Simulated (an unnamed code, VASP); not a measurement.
# Cross-check of SnTe between VASP and the unnamed code, part 2 of 2

Wanted: the spread between two codes on one cell, functional and k mesh. The cell is taken from a series of runs on this material, whose earlier steps may have relaxed, scaled, displaced or heated it; both programs get it as it stands.

VASP 6.6.1 and the unnamed code.

So far. Step 2 (VASP: single point, HSE06, spin-orbit coupling): The run ends at a pressure of 0.59 GPa.

## Step 3: unnamed code: single point, HSE06, spin-orbit coupling

Level of this step: the unnamed code beside VASP: Kohn-Sham DFT, plane waves, HSE06, spin-orbit coupling (unnamed code).

The unnamed code runs on its fully relativistic PAW (standard-fr) files.

The same cell, functional, mesh and smearing now go to the unnamed code, which takes its cutoff from its data sets.

Input file input.yaml:

```yaml
crystal:
  lattice:
    - [0.0, 3.1565, 3.1565]
    - [3.1565, 0.0, 3.1565]
    - [3.1565, 3.1565, 0.0]
  atoms:
    - { symbol: Sn, position: [0.0, 0.0, 0.0] }
    - { symbol: Te, position: [0.5, 0.5, 0.5] }
kpoints:
  mp_grid: { grid: [6, 6, 6] }
  band_path:
    path:
      - [0.0, 0.0, 0.0]
      - [0.5, 0.0, 0.5]
      - [0.625, 0.25, 0.625]
      - [0.375, 0.375, 0.75]
      - [0.5, 0.5, 0.5]
      - [0.5, 0.25, 0.75]
    npoints: 1
hamiltonian:
  xc: hse06
  pseudopotentials: { kind: paw_fr }
scf:
  occupations: { method: gaussian, width: 0.01 }
  n_extra_bands: 9
output:
  eigenvalues: true
  populations: true
magnetization:
  noncollinear: true
  spin_orbit: true
```

Started as:

```console
$ dft run input.yaml --threads 8 --pin off --max-ram 16384MiB --backend cpu --events-out ev --progress --plain --runs-dir out
```

Numbers of over 12 decimals in the logs are rounded to 6 here.

The log of the run:

```text
scf.n_extra_bands = 9 over 30 filled bands (N_el = 30.0): the run solves 39 bands
Engine: dft, aarch64-unknown-linux-gnu
Pseudopotentials: kind: paw_fr
Pseudopotential: Sn, paw_fr, valence charge 14, recommended cutoff 420 eV (normal), Sn.paw#standard-fr
Pseudopotential: Te, paw_fr, valence charge 16, recommended cutoff 420 eV (normal), Te.paw#standard-fr
Functional definition: HSE06
  parameter a = 0.25
  parameter omega = 0.11/bohr
  exchange = pbe_x - a*pbe_x_sr(omega) + a*exact_x_sr(omega)
  correlation = pbe_c
non-collinear run that drives no moment, with spin-orbit: no starting moment large enough to seed its density (crystal.atoms[].spin), no starting occupations that ask for one, no magnetisation constraint and no magnetic field, so the semilocal B_xc is pinned to zero
Crystal: 2 atoms, lattice volume = 62.900 Å³
Basis set: ecut = 420 eV, 1243 PW (Γ)
Bands: 39, of which v1, the nominal top of the filled ones, is band 30 counted from 1 (29 counted from 0)
Symmetry: 48 space group operations + 48 with time reversal
Magnetic group: BNS 225.117 (UNI 1619), of the structure as read, at distance tolerance 4.0e-5 Å
k-points: 16 of 216
Projection manifold: j_resolved (fully-relativistic pseudo-atomic orbitals)
Non-local potential: Sn, projectors of the file, l = 0: 2, l = 1: 4, l = 2: 4, l = 3: 4
Non-local potential: Te, projectors of the file, l = 0: 2, l = 1: 4, l = 2: 4, l = 3: 4
PAW form: soft (Blöchl's): semilocal exchange-correlation on the pseudo side does not see the compensation charge
PAW frozen core: Sn, regenerated for the run's functional, and the local potential with it (the file was generated under x = pbe(κ = 0.804, μ = 0.219515), c = pbe(β = 0.066725))
PAW frozen core: Te, regenerated for the run's functional, and the local potential with it (the file was generated under x = pbe(κ = 0.804, μ = 0.219515), c = pbe(β = 0.066725))
PAW one-centre angular grid: Sn, 590 points (default); XC on 96 Gauss nodes
PAW one-centre angular grid: Te, 590 points (default); XC on 96 Gauss nodes
Initial density: superposition of atomic densities (chi_scale 0.1, normalization cell, long waves kept (reshape's long-wave potential 0.00 eV rms))
Initial wavefunctions: pseudopotential atomic-orbital guess
Functional: x = pbe(κ = 0.804, μ = 0.219515), c = pbe(β = 0.066725), warm-up for x = pbe(κ = 0.804, μ = 0.219515) + 0.25 (exact − pbe) at short range (hse, ω = 0.207870 Å⁻¹), c = pbe(β = 0.066725); HSE06 as pw.x's `hse` composes it (authors' and Libxc's form: `xc: wpbeh`)
iter 1 solved again at ethr=2.78e-4 eV; its pass at ethr=1.00e-1 eV (dr2=8.33e-2 eV) is discarded
SCF iter   1: F=—  HF=-13009.582908 eV  |F-HF|=—  |Δ(HF+E_count)|=         —  Δρ=1.13e-2  dr2=8.40e-2  dr2_m=0.00e0 (ungated)  ethr=2.78e-4  |M|=0.00e0 ∫|m|=0.00e0 μB  |m|>n=0.0e0 m-floor=0.0e0 τ_xc=0.0e0  β_m=0.30  ⟨swp⟩=9.9  Hψ=4214  notcnv=0
preconditioner: auto → none  [insulator: Δε(μ)=0.227 eV  Ē_g=9.129 eV  σ=0.010 eV  W_gap=1.00  n_scr=14 (ndim 8)  ℏωp=14.8 eV  f_vac=0.000  D(μ)=0.00/eV (n_scr^D=0)]
SCF iter   2: F=—  HF=-13009.578408 eV  |F-HF|=—  |Δ(HF+E_count)|=   4.50e-3  Δρ=7.55e-3  dr2=3.23e-2  dr2_m=0.00e0 (ungated)  ethr=2.78e-4  |M|=0.00e0 ∫|m|=0.00e0 μB  |m|>n=0.0e0 m-floor=0.0e0 τ_xc=0.0e0  β_m=0.53  ⟨swp⟩=2.0  Hψ=1248  notcnv=0
iter 3 solved again at ethr=5.24e-6 eV; its pass at ethr=1.08e-4 eV (dr2=1.57e-3 eV) is discarded
SCF iter   3: F=—  HF=-13009.581176 eV  |F-HF|=—  |Δ(HF+E_count)|=   2.77e-3  Δρ=1.47e-3  dr2=1.41e-3  dr2_m=0.00e0 (ungated)  ethr=5.24e-6  |M|=0.00e0 ∫|m|=0.00e0 μB  |m|>n=0.0e0 m-floor=0.0e0 τ_xc=0.0e0  β_m=0.54  ⟨swp⟩=5.4  Hψ=3138  notcnv=0  defer=4
eigensolver tolerance schedule: the retry pair's looser diagonalisation over-reported the residual by 0.11 of it (diagonalisation noise at 0.12 of the residual, at the tolerance the schedule requests for it); recorded, not acted on — ethr = c·dr2/N_el stays at c = 1.0e-1
SCF iter   4: F=—  HF=-13009.581453 eV  |F-HF|=—  |Δ(HF+E_count)|=   2.77e-4  Δρ=3.54e-4  dr2=6.24e-5  dr2_m=0.00e0 (ungated)  ethr=4.71e-6  |M|=0.00e0 ∫|m|=0.00e0 μB  |m|>n=0.0e0 m-floor=0.0e0 τ_xc=0.0e0  β_m=0.62  ⟨swp⟩=3.8  Hψ=1517  notcnv=0
SCF iter   5: F=-13009.581473 eV  HF=-13009.581473 eV  |F-HF|=3.58e-7  |Δ(HF+E_count)|=   2.02e-5  Δρ=4.53e-5  dr2=6.62e-7  dr2_m=0.00e0 (ungated)  ethr=2.08e-7  |M|=0.00e0 ∫|m|=0.00e0 μB  |m|>n=0.0e0 m-floor=0.0e0 τ_xc=0.0e0  ⟨swp⟩=3.2  Hψ=1230  notcnv=0
SCF 1 stopped early in 5 iterations: F = -13009.581473 eV  dr2 = 6.62e-7
  greatest PAW one-centre occupation: 0.997 electrons in one spin orbital (limit 2), on the Te atom at site 1 (counted from 0), in its partial waves of l = 2
Projection manifold: j_resolved (fully-relativistic pseudo-atomic orbitals)
Initial density: handed on by an earlier stage of this run
Initial wavefunctions: those handed on with the density
Functional: x = pbe(κ = 0.804, μ = 0.219515) + 0.25 (exact − pbe) at short range (hse, ω = 0.207870 Å⁻¹), c = pbe(β = 0.066725); HSE06 as pw.x's `hse` composes it (authors' and Libxc's form: `xc: wpbeh`)
Exchange kernel: α = 0.2500, screened, ω = 0.2079 Å⁻¹, Wigner–Seitz truncation, v(0) = 1046.8816 eV·Å³, q-mesh 6×6×6, nearest image of the exchange supercell L = 26.78 Å, pair-density grid 18×18×18, without the augmentation charges, whose exchange is taken in its separable form by FFT convolution over the k-point mesh (sized by the pseudopotential files, 25×25×25 at the most), smooth part of the exact exchange by density-matrix convolution
Frozen-core exchange: fock
SCF iter   1: F=—  HF=-13009.094846 eV  |F-HF|=—  |Δ(HF+E_count)|=         —  Δρ=4.26e-3  dr2=1.11e-2  dr2_m=0.00e0 (ungated)  ethr=2.21e-8  |M|=0.00e0 ∫|m|=0.00e0 μB  |m|>n=0.0e0 m-floor=0.0e0 τ_xc=0.0e0  β_m=0.30  ⟨swp⟩=11.2  Hψ=3765  notcnv=0
preconditioner: auto → none  [insulator: Δε(μ)=0.117 eV  Ē_g=10.224 eV  σ=0.010 eV  W_gap=1.00  n_scr=14 (ndim 8)  ℏωp=14.8 eV  f_vac=0.009  D(μ)=0.00/eV (n_scr^D=0)]
SCF iter   2: F=—  HF=-13009.091526 eV  |F-HF|=—  |Δ(HF+E_count)|=   3.32e-3  Δρ=2.26e-3  dr2=2.31e-3  dr2_m=0.00e0 (ungated)  ethr=2.21e-8  |M|=0.00e0 ∫|m|=0.00e0 μB  |m|>n=0.0e0 m-floor=0.0e0 τ_xc=0.0e0  β_m=0.53  ⟨swp⟩=5.2  Hψ=2386  notcnv=0
SCF iter   3: F=—  HF=-13009.095718 eV  |F-HF|=—  |Δ(HF+E_count)|=   4.19e-3  Δρ=7.74e-4  dr2=3.52e-4  dr2_m=0.00e0 (ungated)  ethr=2.21e-8  |M|=0.00e0 ∫|m|=0.00e0 μB  |m|>n=0.0e0 m-floor=0.0e0 τ_xc=0.0e0  β_m=0.53  ⟨swp⟩=5.0  Hψ=2376  notcnv=0
SCF iter   4: F=—  HF=-13009.095622 eV  |F-HF|=—  |Δ(HF+E_count)|=   9.54e-5  Δρ=1.02e-4  dr2=1.33e-5  dr2_m=0.00e0 (ungated)  ethr=2.21e-8  |M|=0.00e0 ∫|m|=0.00e0 μB  |m|>n=0.0e0 m-floor=0.0e0 τ_xc=0.0e0  β_m=0.63  ⟨swp⟩=4.3  Hψ=1628  notcnv=0
SCF iter   5: F=-13009.095681 eV  HF=-13009.095683 eV  |F-HF|=2.15e-6  |Δ(HF+E_count)|=   6.06e-5  Δρ=5.68e-5  dr2=3.82e-6  dr2_m=0.00e0 (ungated)  ethr=1.15e-8  |M|=0.00e0 ∫|m|=0.00e0 μB  |m|>n=0.0e0 m-floor=0.0e0 τ_xc=0.0e0  ⟨swp⟩=4.2  Hψ=1632  notcnv=0
SCF 2 stopped early in 5 iterations: F = -13009.095681 eV  dr2 = 3.82e-6
hybrid outer 1: dexx = +5.200e-3 eV, tail = 9.44e-5 eV
Projection manifold: j_resolved (fully-relativistic pseudo-atomic orbitals)
Exchange kernel: α = 0.2500, screened, ω = 0.2079 Å⁻¹, Wigner–Seitz truncation, v(0) = 1046.8816 eV·Å³, q-mesh 6×6×6, nearest image of the exchange supercell L = 26.78 Å, pair-density grid 18×18×18, without the augmentation charges, whose exchange is taken in its separable form by FFT convolution over the k-point mesh (sized by the pseudopotential files, 25×25×25 at the most), smooth part of the exact exchange by density-matrix convolution
Frozen-core exchange: fock
SCF iter   1: F=—  HF=-13009.095533 eV  |F-HF|=—  |Δ(HF+E_count)|=         —  Δρ=3.21e-5  dr2=1.12e-6  dr2_m=0.00e0 (ungated)  ethr=1.57e-6  |M|=0.00e0 ∫|m|=0.00e0 μB  |m|>n=0.0e0 m-floor=0.0e0 τ_xc=0.0e0  β_m=0.30  ⟨swp⟩=3.2  Hψ=1292  notcnv=0
preconditioner: auto → none  [insulator: Δε(μ)=0.104 eV  Ē_g=10.216 eV  σ=0.010 eV  W_gap=1.00  n_scr=14 (ndim 8)  ℏωp=14.8 eV  f_vac=0.009  D(μ)=0.00/eV (n_scr^D=0)]
SCF iter   2: F=—  HF=-13009.095534 eV  |F-HF|=—  |Δ(HF+E_count)|=   7.80e-7  Δρ=2.38e-5  dr2=2.74e-7  dr2_m=0.00e0 (ungated)  ethr=3.47e-9  |M|=0.00e0 ∫|m|=0.00e0 μB  |m|>n=0.0e0 m-floor=0.0e0 τ_xc=0.0e0  β_m=0.59  ⟨swp⟩=4.8  Hψ=1731  notcnv=0
SCF iter   3: F=—  HF=-13009.095534 eV  |F-HF|=—  |Δ(HF+E_count)|=   2.45e-8  Δρ=1.12e-5  dr2=1.81e-7  dr2_m=0.00e0 (ungated)  ethr=6.65e-10  |M|=0.00e0 ∫|m|=0.00e0 μB  |m|>n=0.0e0 m-floor=0.0e0 τ_xc=0.0e0  β_m=0.56  ⟨swp⟩=3.1  Hψ=1450  notcnv=0
SCF iter   4: F=-13009.095534 eV  HF=-13009.095534 eV  |F-HF|=1.25e-8  |Δ(HF+E_count)|=   4.74e-7  Δρ=4.49e-6  dr2=2.00e-8  dr2_m=0.00e0 (ungated)  ethr=2.26e-10  |M|=0.00e0 ∫|m|=0.00e0 μB  |m|>n=0.0e0 m-floor=0.0e0 τ_xc=0.0e0  ⟨swp⟩=4.2  Hψ=1852  notcnv=0
SCF 3 converged in 4 iterations: F = -13009.095534 eV  dr2 = 2.00e-8
hybrid outer 2: dexx = +4.799e-7 eV, tail = 5.01e-8 eV, Δε = 6.20e-3 eV (about 3.56e-4 eV left of the loop's levels)
NSCF: frozen V_eff on 6 k-points
hybrid SCF converged: 2 outer / 9 inner (+5 warm-up), last move |dexx| = 4.80e-7 eV, tail = 5.01e-8 eV
Magnetization: |M| = 0.0000 μB,  M = (+0.0000, +0.0000, +0.0000) μB
Absolute magnetization: 0.0000 μB (∫|m|)
  site 0: m = (+0.0000, +0.0000, +0.0000) μB, |m| = 0.0000 μB  (R = 1.30 Å)
  site 1: m = (+0.0000, +0.0000, +0.0000) μB, |m| = 0.0000 μB  (R = 1.30 Å)
Free energy (F): -13009.095534 eV
Frozen-core exchange: fock
Harris-Foulkes:  -13009.095534 eV  (|F-HF|=1.25e-8)
Internal energy: -13009.095534 eV  (E = F + TS)
E sigma→0 (E₀):  -13009.095534 eV
Fermi energy:    9.613057 eV
--- Per-component energies (eV) ---
  E_band       = -415.075876
  E_kinetic    = 365.376481
  E_local      = -2158.045989  (includes V_loc(G=0)·N_el)
  E_nonlocal   = -344.816160
  E_hartree    = 1357.621965
  E_xc         = -401.680885
  E_vxc        = -161.453452  (∫ρ·V_xc dr)
  E_exx        = -81.255644  (= α·E_x^exact, valence–valence)
  E_paw        = -8826.130282  (= ΣΔE_a)
  E_vpaw       = -668.872469  (= ΣTr[D̂ρ^β])
  E_aug_tail   = -0.000177  (compensation charges beyond the density's cutoff)
  E_ewald      = -2920.254022
  E_core_change = 0.089179  (= ΣΔE_core)
  E_smearing   = -0.000000  (= −TS)
  E_closure    = -0.000000  (closes the sum)
  Σ components = -13009.095534   (vs F -13009.095534, Δ=0.00e0)
--- Band table (eV; the first three rows and the last of 16) ---
  k-point 0: bands = [... 26 lower, 7.2833, 7.2833, 7.2833, 7.2833, 12.7564, 12.7564, 13.6566, 13.6566, ... 5 higher]
  k-point 1: bands = [... 26 lower, 7.3262, 7.3262, 8.0375, 8.0375, 11.7193, 11.7193, 12.4015, 12.4015, ... 5 higher]
  k-point 2: bands = [... 26 lower, 7.4850, 7.4850, 8.9479, 8.9479, 10.3242, 10.3242, 10.8820, 10.8820, ... 5 higher]
  k-point 15: bands = [... 26 lower, 4.5374, 4.5374, 7.3475, 7.3475, 11.9222, 11.9222, 13.3137, 13.3137, ... 5 higher]
--- Löwdin populations: 2 sites ---
  site symbol       q [e]
     0     Sn     13.8172
     1     Te     16.1154
  spilling = 0.002247 (of n_electrons = 30.000000)
```

Elapsed: 3.8 min, on 8 threads of Arm Neoverse N1, shared host; peak memory 3.8 GiB.

## Step 4: Differences

Known differences besides the potentials themselves: spin-orbit coupling enters by fully relativistic files in the unnamed code and inside the spheres in VASP; exact exchange at q = 0 is treated differently, which shows on coarse meshes; VASP keeps PBE cores, the unnamed code makes them for the functional; the data sets hold 30 valence electrons in the unnamed code (on its fully relativistic PAW (standard-fr) files) and 20 in VASP; the cutoff is 420 eV in the unnamed code and 400 eV in VASP; VASP takes a coarser grid for exact exchange (PRECFOCK = Fast). Total energies have different zeros and are not compared.

The two programs side by side:

| quantity | unnamed code | VASP | difference |
| --- | --- | --- | --- |
| gap on the k mesh (eV) | 0.105 | 0.120 | -0.015 |

A gap on the mesh is an upper bound, since the band edges may lie between its points.

## Step 5: Outcome

| Quantity | Value |
| --- | --- |
| difference in gap on the k mesh (single point, HSE06, spin-orbit coupling) | -0.015 eV |

What this shows: The difference in gap on the k mesh is -0.015 eV (single point, HSE06, spin-orbit coupling), within the 0.08 eV picked in this series as the mark of a large difference. The data sets hold unlike numbers of valence electrons (30 in the unnamed code and 20 in VASP), so part of the differences may come from the potentials. How closely two codes agree says nothing of how well the functional describes the real material.

[Lines on the potential files, build, host, timing and source positions are cut from VASP's logs without a mark.]

[Logs are printed without paths, hosts, clocks, repeated set-up lines and the standing remarks that a program may print on its own settings, such as how far it seeks lower states.]

[Hosts, paths, dates, database ids (printed as entryN), source tags and the programs' standing remarks are cut or masked in the printed files.]

[VASP runs that did not converge can be left out without a line of their own.]
